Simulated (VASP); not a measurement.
# B4C with r2SCAN: from relaxation to properties, part 2 of 6

Wanted: the relaxed cell of B4C and its properties. Left out of this account: 1 further run (relaxation: it shows nothing beyond the runs told). The start is a computed cell from the Materials Project.

VASP 6.6.1; r2SCAN; plane waves and PAW (B, C).

So far, gap on the k-mesh (eV): step 2 (relaxing cell and atoms (r2SCAN)) 1.83.

### 3. Density, ELF and potential (r2SCAN)

A single point on the relaxed cell gives a clean self-consistent state, with density, ELF and potential written out.

INCAR

```
SYSTEM = B4C
PREC = Accurate
ENCUT = 520
EDIFF = 1E-06
NELM = 100
ISMEAR = 0
SIGMA = 0.05
LREAL = .FALSE.
ALGO = Normal
METAGGA = R2SCAN
LASPH = .TRUE.
NBANDS = 39
LORBIT = 11
LWAVE = .FALSE.
LCHARG = .TRUE.
ISIF = 2
LELF = .TRUE.
LVHAR = .TRUE.
```

POSCAR

```
B4C
1.0
    2.8170499288      1.6264245347      4.0261838723
   -2.8170499288      1.6264245347      4.0261838723
    0.0000000000     -3.2528490694      4.0261838723
B C
12 3
Direct
    0.3085079132      0.8064316762      0.8064316762
    0.8064316762      0.8064316762      0.3085079132
    0.8064316762      0.3085079132      0.8064316762
    0.6914920868      0.1935683238      0.1935683238
    0.1935683238      0.1935683238      0.6914920868
    0.1935683238      0.6914920868      0.1935683238
    0.6702753700      0.9940468588      0.9940468588
    0.9940468588      0.9940468588      0.6702753700
    0.9940468588      0.6702753700      0.9940468588
    0.3297246300      0.0059531412      0.0059531412
    0.0059531412      0.0059531412      0.3297246300
    0.0059531412      0.3297246300      0.0059531412
    0.6098436995      0.6098436995      0.6098436995
    0.3901563005      0.3901563005      0.3901563005
    0.5000000000      0.5000000000      0.5000000000
```

KPOINTS

```
Automatic mesh
0
Gamma
4 4 4
0 0 0
```

Potentials, in the order of the species: B and C (PBE family, release 64).

Launch:

```
mpirun -np 8 vasp_std
```

Log:

```text
[banner, memory and clock lines left out]
running    8 mpi-ranks, on    1 nodes
 distrk:  each k-point on    8 cores,    1 groups
 distr:  one band on    1 cores,    8 groups

 POSCAR found type information on POSCAR B C
 POSCAR found :  2 types and      15 ions
 [... a notice as in an earlier step ...]

 [... a notice as in an earlier step ...]

 LDA part: xc-table for (None), standard interpolation
|                                                                             |
|           W    W    AA    RRRRR   N    N  II  N    N   GGGG   !!!           |
|           W    W   A  A   R    R  NN   N  II  NN   N  G    G  !!!           |
|           W    W  A    A  R    R  N N  N  II  N N  N  G       !!!           |
|           W WW W  AAAAAA  RRRRR   N  N N  II  N  N N  G  GGG   !            |
|           WW  WW  A    A  R   R   N   NN  II  N   NN  G    G                |
|           W    W  A    A  R    R  N    N  II  N    N   GGGG   !!!           |
|                                                                             |
|     The number of bands has been changed from the values supplied in        |
|     The orbitals not found in the WAVECAR file will be initialized with     |
|     random numbers, which is usually adequate. For correlated               |
|     calculations, however, you should redo the groundstate calculation.     |
|     I found NBANDS = 39. Now, NBANDS = 40.                                  |
|                                                                             |

 POSCAR, INCAR and KPOINTS ok, starting setup
 FFT: planning ... GRIDC
 FFT: planning ... GRID_SOFT
 FFT: planning ... GRID
 WAVECAR not read
 entering main loop
       N       E                     dE             d eps       ncg     rms          rms(c)
DAV:   1     0.977173420991E+02    0.97717E+02   -0.22748E+04  1040   0.114E+03
DAV:   2    -0.123662191351E+03   -0.22138E+03   -0.20643E+03  1336   0.233E+02
DAV:   3    -0.132790975686E+03   -0.91288E+01   -0.90296E+01  1360   0.417E+01
DAV:   4    -0.132888668099E+03   -0.97692E-01   -0.97557E-01  1336   0.468E+00
DAV:   5    -0.132890217607E+03   -0.15495E-02   -0.15493E-02  1328   0.573E-01    0.142E+01
DAV:   6    -0.119347613249E+03    0.13543E+02   -0.47560E+00  1336   0.115E+01    0.835E+00
DAV:   7    -0.118727941393E+03    0.61967E+00   -0.22016E+00  1248   0.665E+00    0.328E+00
DAV:   8    -0.118689851853E+03    0.38090E-01   -0.26075E-01  1288   0.245E+00    0.974E-01
DAV:   9    -0.118689896452E+03   -0.44599E-04   -0.21679E-02  1296   0.738E-01    0.243E-01
DAV:  10    -0.118690271531E+03   -0.37508E-03   -0.19795E-03  1248   0.222E-01    0.831E-02
DAV:  11    -0.118690348307E+03   -0.76776E-04   -0.23623E-04  1328   0.843E-02    0.223E-02
DAV:  12    -0.118690350577E+03   -0.22708E-05   -0.28088E-05  1248   0.279E-02    0.932E-03
DAV:  13    -0.118690350679E+03   -0.10170E-06   -0.57054E-06  1352   0.151E-02
   1 F= -.11869035E+03 E0= -.11869035E+03  d E =-.223608E-18
```

Run time: 2.1 min. Hardware: 8 MPI ranks of AMD EPYC 7R43, shared host; peak memory 0.87 GiB; 15 min of CPU time.

Parts of OUTCAR (step 3):

```text
  LATTYP: Found a trigonal (rhomboedric) cell.
 ALAT       =     5.1760200581
 COS(alpha) =     0.4075834493

The static configuration has the point symmetry D_3d.

 Found     13 irreducible k-points:

   k-points           NKPTS =     13   k-points in BZ     NKDIM =     13   number of bands    NBANDS=     40

   NELECT =      48.0000    total number of electrons

 E-fermi :   5.1616

 k-point     1 :       0.0000    0.0000    0.0000
  band No.  band energies     occupation
    ...
     20       3.0833      2.00000
     21       3.8756      2.00000
     22       3.8756      2.00000
     23       4.8051      2.00000
     24       4.8051      2.00000
     25       7.6710      0.00000
     26       7.6710      0.00000
     27      10.2811      0.00000
     28      11.1143      0.00000
     29      11.1143      0.00000
    ...

 k-point     2 :       0.2500   -0.0000    0.0000
  band No.  band energies     occupation
    ...
     20       2.9704      2.00000
     21       3.3466      2.00000
     22       3.7349      2.00000
     23       3.9387      2.00000
     24       4.8571      2.00000
     25       7.1390      0.00000
     26       7.7034      0.00000
     27      10.5777      0.00000
     28      11.0283      0.00000
     29      11.5754      0.00000
    ...

  Total        0.0291876      0.0291876      0.0254616      0.0000000      0.0000000      0.0000000
  in kB        0.4225092      0.4225092      0.3685722      0.0000000      0.0000000      0.0000000
  external PRESSURE =       0.4045302 kB  Pullay stress =       0.0000000 kB

  energy-cutoff  :      520.00
  volume of cell :      110.68
      direct lattice vectors                 reciprocal lattice vectors
     2.817049929  1.626424535  4.026183872     0.177490642  0.102474270  0.082791384
    -2.817049929  1.626424535  4.026183872    -0.177490642  0.102474270  0.082791384
     0.000000000 -3.252849069  4.026183872     0.000000000 -0.204948540  0.082791384

 POSITION                                       TOTAL-FORCE (eV/Angst)
 -----------------------------------------------------------------------------------
     -1.40268     -0.80984      7.73579        -0.003237     -0.001869     -0.006415
      0.00000      1.61967      7.73579        -0.000000      0.003738     -0.006415
      1.40268     -0.80984      7.73579         0.003237     -0.001869     -0.006415
      1.40268      0.80984      4.34276         0.003237      0.001869      0.006415
      0.00000     -1.61967      4.34276        -0.000000     -0.003738      0.006415
     -1.40268      0.80984      4.34276        -0.003237      0.001869      0.006415
     -0.91208     -0.52659     10.70308        -0.004712     -0.002720     -0.006953
      0.00000      1.05318     10.70308        -0.000000      0.005441     -0.006953
      0.91208     -0.52659     10.70308         0.004712     -0.002720     -0.006953
      0.91208      0.52659      1.37547         0.004712      0.002720      0.006953
      0.00000     -1.05318      1.37547        -0.000000     -0.005441      0.006953
     -0.91208      0.52659      1.37547        -0.004712      0.002720      0.006953
      0.00000      0.00000      7.36603        -0.000000     -0.000000     -0.002829
      0.00000      0.00000      4.71252        -0.000000     -0.000000      0.002829
      0.00000      0.00000      6.03928        -0.000000     -0.000000     -0.000000
 -----------------------------------------------------------------------------------
    total drift:                               -0.000000      0.000000     -0.000000

  FREE ENERGIE OF THE ION-ELECTRON SYSTEM (eV)
  ---------------------------------------------------
  free  energy   TOTEN  =      -118.6903506791 eV

  energy  without entropy=     -118.6903506791  energy(sigma->0) =     -118.69035068

[... 5 parts as in an earlier step ...]

[... 6 further parts left out ...]
```

Numbers from this step:

```yaml
scf_cycles: 13
bands: 40
free_energy_toten: -118.6904 eV
fermi_energy: 5.162 eV
pressure: 0.04045 GPa
least_direct_gap_on_the_k_mesh: 1.837 eV
```

Valence electrons inside each PAW sphere by angular momentum. Sphere charges, by row:

```csv
atom,s (e),p (e),d (e),tot (e)
B1,0.691,1.368,0,2.059
B2,0.691,1.368,0,2.059
B3,0.691,1.368,0,2.059
B4,0.691,1.368,0,2.059
B5,0.691,1.368,0,2.059
B6,0.691,1.368,0,2.059
B7,0.702,1.349,0,2.051
B8,0.702,1.349,0,2.051
B9,0.702,1.349,0,2.051
B10,0.702,1.349,0,2.051
B11,0.702,1.349,0,2.051
B12,0.702,1.349,0,2.051
C13,0.872,1.789,0,2.661
C14,0.872,1.789,0,2.661
C15,0.986,1.541,0,2.527
```

Valence density in the ac plane of the conventional cell at fractional y = 0.000, with atoms of B and C within 0.2 Å of it. It is the smooth field of the valence electrons, not physical close to the nuclei.

Ten even steps from '_' (0.0 e/Å³) to '@' (2.3 e/Å³), each cell a mean:
```
____..----..________..::--::..__
..::::--::..__________..----::..
::----::..____________..::----::
..........____________..........
________________________________
____________..........__________
__________..::::::::....________
......__....::::::--::..........
**++--......::::--::::....::==**
##**--........::::........::==##
@@++::______..::::::..____..--%%
##++..______..----::..______--##
@@++..______..----::..______--%%
@@++::______..::::....____..--##
****--........::::::......::++##
++==::......::----::::......--==
________....::::..::::..________
__________....::::::..__________
______________......____________
____....________________....____
::::::::..____________....::::::
::::----::____________..::----::
....::--::..________..::--::....
____..::--::________..::--::..__
```
Columns run along a (5.6 Å), rows up along c (12.1 Å), edges of the conventional cell, whose origin can differ from the input's. Atoms in or near the plane, at fractional coordinates: B at (0.50, 0.31), B at (0.50, 0.69), C at (0.00, 0.61), C at (0.00, 0.39), C at (0.00, 0.50).

ELF in the ac plane of the conventional cell at fractional y = 0.000, with atoms of B and C within 0.2 Å of it. It is the smooth field of the valence electrons, not physical close to the nuclei.

Ten even steps from '_' (0.02) to '@' (0.94), each cell a mean:
```
__..==##%%##==____::**%%%%**::__
====**%%%%**::____..==##%%##++==
####++++++==..______::++**++**##
##**++++**==..____..--++++++**##
------++++==::::::::--++++==----
______::--==++++++++==--::..____
..____::==****--::++**++--..__..
****++==++##**::..==##**====++**
==##%%++++##%%##**##%%**==##%%**
::++##==--++******##**==--**##--
%%%%++::..--++******==::..==##%%
--++++..__==%%@@@@@@**..__--**==
**##++..__--##%%@@%%++..__--##**
####**::::==++++++++++::::==####
..**%%++==**##########++==####--
**%%##++++##%%++++##%%**==**%%##
====----++##**..__==##**==----==
______..==++**==--++**++::..____
__....------==========----::..__
++====++**==::......--++**++==++
%%##++++++==..______::++++++**%%
**********==..______--++********
::--**%%%%**--____..++##%%##==::
__..==##%%%%==____::**%%%%**::__
```
Columns run along a (5.6 Å), rows up along c (12.1 Å), edges of the conventional cell, whose origin can differ from the input's. Atoms in or near the plane, at fractional coordinates: B at (0.50, 0.31), B at (0.50, 0.69), C at (0.00, 0.61), C at (0.00, 0.39), C at (0.00, 0.50).

Electrostatic potential energy in the ac plane of the conventional cell at fractional y = 0.000, with atoms of B and C within 0.2 Å of it. With pseudopotentials it is smooth inside the atoms' cores, unlike the true potential.

Ten even steps from '0' (-34 eV) to '9' (5 eV), each cell a mean:
```
9887789999877788
8766789999987568
7512799999984137
8756899999997568
9999999999999999
9999998778899999
9999985232799999
8898883472688888
0277787446887750
3078888768888830
0489998426899861
2069998768999830
0179998547999840
0389998436899861
4068888778888730
1588786224787872
9999883582688999
9999986324899999
9999998888999999
9989999999999899
8634799999986347
7523789999985237
8877789999887778
9887789999877789
```
Columns run along a (5.6 Å; values clipped at the 3rd and 97th percentile), rows up along c (12.1 Å), edges of the conventional cell, whose origin can differ from the input's. Atoms in or near the plane, at fractional coordinates: B at (0.50, 0.31), B at (0.50, 0.69), C at (0.00, 0.61), C at (0.00, 0.39), C at (0.00, 0.50).

In this run the pressure is 0.04 GPa, small enough to go on.

(Continued in part 3 of 6.)

[Lines on the potential files, build, host, timing and source positions are cut from VASP's logs without a mark.]

[Logs are printed without paths, hosts, clocks, repeated set-up lines and the standing remarks that a program may print on its own settings, such as how far it seeks lower states.]

[Hosts, paths, dates, database ids (printed as entryN), source tags and the programs' standing remarks are cut or masked in the printed files.]

[A measured line is paired with the nearest computed mode of its activity, which favours agreement.]

[In band tables of VASP the shares of atoms and orbitals are scaled to a sum of 1 inside the atoms' spheres.]
